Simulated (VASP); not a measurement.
# EuO: how cutoff and mesh change the relaxed cell

Aim: test the relaxed volume of EuO against cutoff and mesh. The starting structure is a measured crystal structure from the Crystallography Open Database. The first relaxation on each setting starts from this cell expanded by 3 % in volume.

Calculated with VASP 6.6.1; Kohn-Sham DFT with plane waves and PAW; PBEsol.

## (1) Starting point

It takes space group Fm-3m (No. 225, cubic). The conventional cell has a = 5.144 Å, b = 5.144 Å, c = 5.144 Å, α = 90.00°, β = 90.00°, γ = 90.00°. Nearest to Eu lie 6 O at 2.57 Å. O has 6 Eu at 2.57 Å nearest. Farther neighbours and most contacts between anions are not listed.

Coordinates:

```
Eu O
1.0
     0.00000    2.57195    2.57195
     2.57195    0.00000    2.57195
     2.57195    2.57195    0.00000
Eu O
1 1
Direct
  0.00000 0.00000 0.00000
  0.50000 0.50000 0.50000
```

## (2) Reference relaxation

This run starts from the cell of an earlier relaxation, which isn't shown; the restart sets up the plane waves anew.

The input, INCAR:

```
SYSTEM = EuO
PREC = Accurate
ENCUT = 520
EDIFF = 1E-06
NELM = 150
ISMEAR = 0
SIGMA = 0.05
LREAL = .FALSE.
ALGO = Normal
GGA = PS
NBANDS = 23
ISPIN = 2
MAGMOM = 7 0
LASPH = .TRUE.
LMAXMIX = 6
AMIX = 0.2
BMIX = 1E-04
AMIX_MAG = 0.8
BMIX_MAG = 1E-04
LORBIT = 11
LWAVE = .FALSE.
LCHARG = .FALSE.
KPAR = 4
IBRION = 2
NSW = 50
ISIF = 3
EDIFFG = -0.006
```

The input, POSCAR:

```
EuO
1.0
    0.0000000000      2.4813202220      2.4813202220
    2.4813202220      0.0000000000      2.4813202220
    2.4813202220      2.4813202220      0.0000000000
Eu O
1 1
Direct
    0.0000000000      0.0000000000      0.0000000000
    0.5000000000      0.5000000000      0.5000000000
```

The input, KPOINTS:

```
Automatic mesh
0
Gamma
12 12 12
0 0 0
```

PAW data sets: Eu and O (PBE family, release 64).

The run is started by

```sh
$ mpirun -np 4 vasp_std
```

Output:

```text
[banner, memory and clock lines left out]
running    4 mpi-ranks, on    1 nodes
 distrk:  each k-point on    1 cores,    4 groups
 distr:  one band on    1 cores,    1 groups

 POSCAR found type information on POSCAR EuO
 POSCAR found :  2 types and       2 ions
|                                                                             |
|               ----> ADVICE to this user running VASP <----                  |
|                                                                             |
|     You enforced a specific xc type in the INCAR file but a different       |
|     [... a line on the potential file left out ...]
|     I HOPE YOU KNOW WHAT YOU ARE DOING!                                     |
|                                                                             |

 LDA part: xc-table for (Slater+PW92), standard interpolation
 POSCAR, INCAR and KPOINTS ok, starting setup
 FFT: planning ... GRIDC
 FFT: planning ... GRID_SOFT
 FFT: planning ... GRID
 WAVECAR not read
 entering main loop
       N       E                     dE             d eps       ncg     rms          rms(c)
DAV:   1     0.137409686228E+03    0.13741E+03   -0.87941E+03  9400   0.477E+03
DAV:   2    -0.517411502161E+01   -0.14258E+03   -0.12386E+03  9265   0.411E+02
DAV:   3    -0.195161645560E+02   -0.14342E+02   -0.13982E+02  8894   0.103E+02
DAV:   4    -0.216586680058E+02   -0.21425E+01   -0.21101E+01 12688   0.230E+01
DAV:   5    -0.217055790180E+02   -0.46911E-01   -0.46885E-01  9628   0.529E+00    0.332E+01
DAV:   6    -0.229379982037E+02   -0.12324E+01   -0.53598E+00 10687   0.402E+01    0.263E+01
DAV:   7    -0.228491694483E+02    0.88829E-01   -0.99717E-01  9945   0.141E+01    0.199E+01
DAV:   8    -0.228119768848E+02    0.37193E-01   -0.21668E-01 10930   0.651E+00    0.146E+01
DAV:   9    -0.227976648706E+02    0.14312E-01   -0.10266E-01 11026   0.686E+00    0.494E+00
DAV:  10    -0.227881813290E+02    0.94835E-02   -0.59237E-02 10447   0.500E+00    0.598E-01
DAV:  11    -0.227887778652E+02   -0.59654E-03   -0.59403E-03 10252   0.740E-01    0.434E-01
DAV:  12    -0.227887187781E+02    0.59087E-04   -0.30188E-04 12331   0.129E-01    0.460E-01
DAV:  13    -0.227887114541E+02    0.73240E-05   -0.77770E-06 10540   0.229E-02    0.431E-01
DAV:  14    -0.227884596351E+02    0.25182E-03   -0.61868E-04  9522   0.362E-01    0.322E-01
DAV:  15    -0.227884572896E+02    0.23454E-05   -0.21763E-05 10907   0.742E-02    0.273E-01
DAV:  16    -0.227884581026E+02   -0.81297E-06   -0.42997E-06  9827   0.175E-02
   1 F= -.22788458E+02 E0= -.22787511E+02  d E =-.227885E+02  mag=     6.8857
[... from here on, the cycles between the ionic steps are left out ...]
   2 F= -.22788243E+02 E0= -.22787290E+02  d E =0.214827E-03  mag=     6.8856
   3 F= -.22788422E+02 E0= -.22787473E+02  d E =0.361618E-04  mag=     6.8854
   4 F= -.22788442E+02 E0= -.22787494E+02  d E =0.163839E-04  mag=     6.8854
   5 F= -.22788456E+02 E0= -.22787508E+02  d E =0.252629E-05  mag=     6.8854
   6 F= -.22788457E+02 E0= -.22787510E+02  d E =0.150243E-05  mag=     6.8854
   7 F= -.22788457E+02 E0= -.22787510E+02  d E =0.101374E-05  mag=     6.8854
   8 F= -.22788457E+02 E0= -.22787510E+02  d E =0.900015E-06  mag=     6.8854
   9 F= -.22788457E+02 E0= -.22787511E+02  d E =0.653125E-06  mag=     6.8854
  10 F= -.22788458E+02 E0= -.22787511E+02  d E =0.486516E-06  mag=     6.8854
  11 F= -.22788458E+02 E0= -.22787511E+02  d E =0.365408E-06  mag=     6.8854
  12 F= -.22788458E+02 E0= -.22787511E+02  d E =0.277920E-06  mag=     6.8854
 curvature:  -0.00 expect dE=-0.129E-07 dE for cont linesearch -0.129E-07
 ZBRENT: bisectioning
 opt :   0.0002  next Energy=   -22.788458 (dE= 0.271E-06)
 bond charge predicted
       N       E                     dE             d eps       ncg     rms          rms(c)
DAV:   1    -0.227884578538E+02   -0.67231E-07   -0.19657E-07  3452   0.635E-03    0.404E-03
DAV:   2    -0.227884578890E+02   -0.35226E-07   -0.17951E-07  3480   0.615E-03
  13 F= -.22788458E+02 E0= -.22787511E+02  d E =0.213626E-06  mag=     6.8854
 curvature:  -0.00 expect dE=-0.624E-08 dE for cont linesearch -0.624E-08
 trial: gam= 0.00000 g(F)=  0.938E-63 g(S)=  0.996E-05 ort =-0.438E-04 (trialstep = 0.800E+00)
 search vector abs. value=  0.996E-05
 reached required accuracy - stopping structural energy minimisation
```

Elapsed: 3.3 min, on 4 MPI ranks of Intel Xeon Platinum 8259CL at 2.50GHz (Skylake/Cascade Lake), shared host; peak memory 0.97 GiB.

Lines that name or quote the potential files are left out of all logs, and their timing lines are given in words.

Parts of OUTCAR (step 2):

```text
ion  position               nearest neighbor table
   1  0.000  0.000  0.000-   2 2.48   2 2.48   2 2.48   2 2.48   2 2.48   2 2.48
   2  0.500  0.500  0.500-   1 2.48   1 2.48   1 2.48   1 2.48   1 2.48   1 2.48

  LATTYP: Found a face centered cubic cell.
 ALAT       =     4.9626404440

 Subroutine GETGRP returns: Found 48 space group operations
 (whereof 48 operations were pure point group operations)

The static configuration has the point symmetry O_h .

 Found     72 irreducible k-points:

   k-points           NKPTS =     72   k-points in BZ     NKDIM =     72   number of bands    NBANDS=     23

   dimension x,y,z NGX =    28 NGY =   28 NGZ =   28
   dimension x,y,z NGXF=    56 NGYF=   56 NGZF=   56

   ENCUT  =  520.0 eV  38.22 Ry    6.18 a.u.   6.52  6.52  6.52*2*pi/ulx,y,z

   NELECT =      23.0000    total number of electrons

 k-points in reciprocal lattice and weights: Automatic mesh
   0.00000000  0.00000000  0.00000000       0.001
   0.08333333  0.00000000  0.00000000       0.005
   0.16666667  0.00000000  0.00000000       0.005
   0.25000000  0.00000000  0.00000000       0.005
   0.33333333  0.00000000  0.00000000       0.005
   0.41666667  0.00000000  0.00000000       0.005
   0.50000000  0.00000000  0.00000000       0.002
   0.08333333  0.08333333  0.00000000       0.003
   0.16666667  0.08333333  0.00000000       0.014
[...]
-0.33333333  0.50000000  0.16666667       0.007
  -0.25000000  0.50000000  0.25000000       0.003

 average (electrostatic) potential at core
       1 -37.5539       2 -71.0275

 E-fermi :   5.1874

 spin component 1
 k-point     1 :       0.0000    0.0000    0.0000
  band No.  band energies     occupation
    ...
      8       1.0258      1.00000
      9       4.4329      1.00000
     10       4.9412      1.00000
     11       4.9412      1.00000
     12       4.9412      1.00000
     13       5.2763      0.00599
     14       5.3173      0.00012
     15       5.3173      0.00012
     16       5.3173      0.00012
     17       6.7521      0.00000
    ...

 k-point     2 :       0.0833    0.0000    0.0000
  band No.  band energies     occupation
    ...
      9       4.4178      1.00000
     10       4.9031      1.00000
     11       4.9031      1.00000
     12       4.9419      1.00000
     13       5.1841      0.53713
     14       5.2520      0.03389
     15       5.2520      0.03389
     16       5.7130      0.00000
     17       6.8052      0.00000
     18       6.9502      0.00000
    ...

 k-point     3 :       0.1667    0.0000    0.0000
  band No.  band energies     occupation
    ...
     11       4.8219      1.00000
     12       4.9438      1.00000
     13       5.0553      0.99991
     14       5.1230      0.96575
     15       5.1230      0.96575
     16       6.6521      0.00000
     17       6.9369      0.00000
     18       7.4758      0.00000
     19       7.4758      0.00000
     20      10.2059      0.00000
    ...

 k-point     4 :       0.2500    0.0000    0.0000
  band No.  band energies     occupation
    ...
     11       4.7428      1.00000
     12       4.9464      1.00000
     13       4.9635      1.00000
     14       5.0106      1.00000
     15       5.0106      1.00000
     16       7.1221      0.00000
     17       7.8727      0.00000
     18       8.2106      0.00000
     19       8.2106      0.00000
     20      11.1608      0.00000
    ...

 k-point     5 :       0.3333    0.0000    0.0000
  band No.  band energies     occupation
    ...
     11       4.6843      1.00000
     12       4.9184      1.00000
     13       4.9367      1.00000
     14       4.9367      1.00000
     15       4.9490      1.00000
     16       7.3499      0.00000
     17       9.0129      0.00000
     18       9.0129      0.00000
     19       9.1399      0.00000
     20      12.2090      0.00000
    ...

 k-point     6 :       0.4167    0.0000    0.0000
  band No.  band energies     occupation
    ...
     11       4.6499      1.00000
     12       4.8971      1.00000
     13       4.8971      1.00000
     14       4.9050      1.00000
     15       4.9509      1.00000
     16       7.5669      0.00000
     17       9.6688      0.00000
     18       9.6688      0.00000
     19      10.1710      0.00000
     20      13.1935      0.00000
    ...

  Total       -0.0117300     -0.0117300     -0.0117300      0.0000000      0.0000000      0.0000000
  in kB       -0.6150782     -0.6150782     -0.6150782      0.0000000      0.0000000      0.0000000
  external PRESSURE =      -0.6150782 kB  Pullay stress =       0.0000000 kB

  energy-cutoff  :      520.00
  volume of cell :       30.55
      direct lattice vectors                 reciprocal lattice vectors
     0.000000000  2.481320717  2.481320717    -0.201505592  0.201505592  0.201505592
     2.481320717 -0.000000000  2.481320717     0.201505592 -0.201505592  0.201505592
     2.481320717  2.481320717 -0.000000000     0.201505592  0.201505592 -0.201505592

 POSITION                                       TOTAL-FORCE (eV/Angst)
 -----------------------------------------------------------------------------------
      0.00000      0.00000      0.00000         0.000000      0.000000      0.000000
      2.48132      2.48132      2.48132         0.000000      0.000000     -0.000000
 -----------------------------------------------------------------------------------
    total drift:                                0.000000      0.000000      0.000000

  FREE ENERGIE OF THE ION-ELECTRON SYSTEM (eV)
  ---------------------------------------------------
  free  energy   TOTEN  =       -22.7884578890 eV

  energy  without entropy=      -22.7865640320  energy(sigma->0) =      -22.78751096

 reached required accuracy - stopping structural energy minimisation

 total charge
# of ion       s       p       d       f       tot
--------------------------------------------------
    1        2.031   5.742   0.489   6.561  14.824
    2        1.553   3.409   0.000   0.000   4.961
--------------------------------------------------
tot          3.584   9.151   0.489   6.561  19.785

 magnetization (x)
# of ion       s       p       d       f       tot
--------------------------------------------------
    1       -0.009  -0.090   0.153   6.490   6.543
    2       -0.005  -0.094   0.000   0.000  -0.099
--------------------------------------------------
tot         -0.015  -0.184   0.153   6.490   6.444

[... 6 further parts left out ...]
```

Logs of long relaxations may skip ionic steps without a mark.

The cell holds one magnetic atom, so no antiferromagnetic order fits into it. The PAW data sets were made with PBE, which is usual practice but a small mismatch for other functionals. Oxides and halides of Eu are often magnetic insulators, and a metal at this level, without U or exact exchange, may be an artefact. The run keeps the 48 symmetry operations of its start, so it cannot find a distortion of lower symmetry.

The reference relaxation ends at 15.277 Å³ an atom.

## (3) Relaxation with a cutoff of 400 eV

Against step 2 the input has ENCUT = 400. This run starts from the cell of an earlier relaxation, which isn't shown; the restart sets up the plane waves anew.

INCAR, as its differences from that of step 2:

```diff
@@ -2,3 +2,3 @@
 PREC = Accurate
-ENCUT = 520
+ENCUT = 400
 EDIFF = 1E-06
```

The input, POSCAR:

```
EuO
1.0
    0.0000000000      2.4709651553      2.4709651553
    2.4709651553      0.0000000000      2.4709651553
    2.4709651553      2.4709651553      0.0000000000
Eu O
1 1
Direct
    0.0000000000      0.0000000000      0.0000000000
    0.5000000000      0.5000000000      0.5000000000
```

KPOINTS is that of step 2.

The run is started by

```sh
$ mpirun -np 4 vasp_std
```

Output:

```text
[banner, memory and clock lines left out]
running    4 mpi-ranks, on    1 nodes
[...]
[... a notice as in an earlier step ...]

 LDA part: xc-table for (Slater+PW92), standard interpolation
 POSCAR, INCAR and KPOINTS ok, starting setup
[...]
entering main loop
       N       E                     dE             d eps       ncg     rms          rms(c)
DAV:   1     0.118580080075E+03    0.11858E+03   -0.75959E+03  9152   0.352E+03
DAV:   2    -0.778446609027E+01   -0.12636E+03   -0.11115E+03  8860   0.348E+02
DAV:   3    -0.193324181544E+02   -0.11548E+02   -0.11272E+02  8382   0.849E+01
DAV:   4    -0.216551750230E+02   -0.23228E+01   -0.22945E+01 12507   0.215E+01
[...]
DAV:  14    -0.227855893389E+02    0.16977E-03   -0.21843E-04  8682   0.165E-01    0.186E-01
DAV:  15    -0.227855873910E+02    0.19479E-05   -0.27790E-05 10884   0.702E-02    0.606E-02
DAV:  16    -0.227855875946E+02   -0.20358E-06   -0.58980E-07  6141   0.810E-03
   1 F= -.22785588E+02 E0= -.22784657E+02  d E =-.227856E+02  mag=     6.8853
[...]
DAV:  13    -0.227865200685E+02    0.25613E-06   -0.21986E-07  5391   0.947E-03
   2 F= -.22786520E+02 E0= -.22785565E+02  d E =-.932474E-03  mag=     6.8787
 trial-energy change:   -0.000932  1 .order   -0.000053   -0.012677    0.012571
 step:   0.5537(harm=  0.5021)  dis= 0.00000  next Energy=   -22.789247 (dE=-0.366E-02)
[...]
N       E                     dE             d eps       ncg     rms          rms(c)
DAV:   1    -0.229268189546E+02   -0.14030E+00   -0.10149E+00  9352   0.124E+01    0.723E+00
DAV:   2    -0.227857358066E+02    0.14108E+00   -0.68943E-01  8695   0.141E+01    0.317E+00
DAV:   3    -0.227909179020E+02   -0.51821E-02   -0.15357E-02 11367   0.132E+00    0.163E+00
DAV:   4    -0.227907139380E+02    0.20396E-03   -0.49521E-03 11431   0.914E-01    0.679E-01
[...]
DAV:   9    -0.227893708738E+02    0.21280E-05   -0.71199E-06 10335   0.297E-02    0.503E-02
DAV:  10    -0.227893622748E+02    0.85989E-05   -0.99597E-06 10262   0.273E-02    0.215E-02
DAV:  11    -0.227893625312E+02   -0.25635E-06   -0.10861E-06  6063   0.872E-03
   3 F= -.22789363E+02 E0= -.22788428E+02  d E =-.377494E-02  mag=     6.8837
[...]
reached required accuracy - stopping structural energy minimisation
```

Elapsed: 60 s, on 4 MPI ranks; peak memory 0.79 GiB.

Parts of OUTCAR (step 3):

```text
  Total        0.0042682      0.0042682      0.0042682      0.0000000      0.0000000      0.0000000
  in kB        0.2304802      0.2304802      0.2304802      0.0000000      0.0000000      0.0000000
  external PRESSURE =       0.2304802 kB  Pullay stress =       0.0000000 kB

 POSITION                                       TOTAL-FORCE (eV/Angst)
 -----------------------------------------------------------------------------------
      0.00000     -0.00000      0.00000         0.000000      0.000000     -0.000000
      2.45715      2.45715      2.45715         0.000000     -0.000000      0.000000
 -----------------------------------------------------------------------------------
    total drift:                                0.000000     -0.000000     -0.000000

  FREE ENERGIE OF THE ION-ELECTRON SYSTEM (eV)
  ---------------------------------------------------
  free  energy   TOTEN  =       -22.7893625312 eV

  energy  without entropy=      -22.7874932715  energy(sigma->0) =      -22.78842790

 magnetization (x)
# of ion       s       p       d       f       tot
--------------------------------------------------
    1       -0.009  -0.089   0.162   6.480   6.544
    2       -0.006  -0.094   0.000   0.000  -0.100
--------------------------------------------------
tot         -0.015  -0.183   0.162   6.480   6.444

[... 2 parts as in an earlier step ...]

[... 2 further parts left out ...]
[key lines of the parts left out:]
E-fermi :   5.4091
```

With a cutoff of 400 eV the cell ends at 14.835 Å³ an atom, -2.89 % from the reference, and since the restart alone still moved it by -1.7 % it may not have settled.

(Part 1 of 2 ends here.)

[Lines on the potential files, build, host, timing and source positions are cut from VASP's logs without a mark.]

[Logs are printed without paths, hosts, clocks, repeated set-up lines and the standing remarks that a program may print on its own settings, such as how far it seeks lower states.]

[Hosts, paths, dates, database ids (printed as entryN), source tags and the programs' standing remarks are cut or masked in the printed files.]
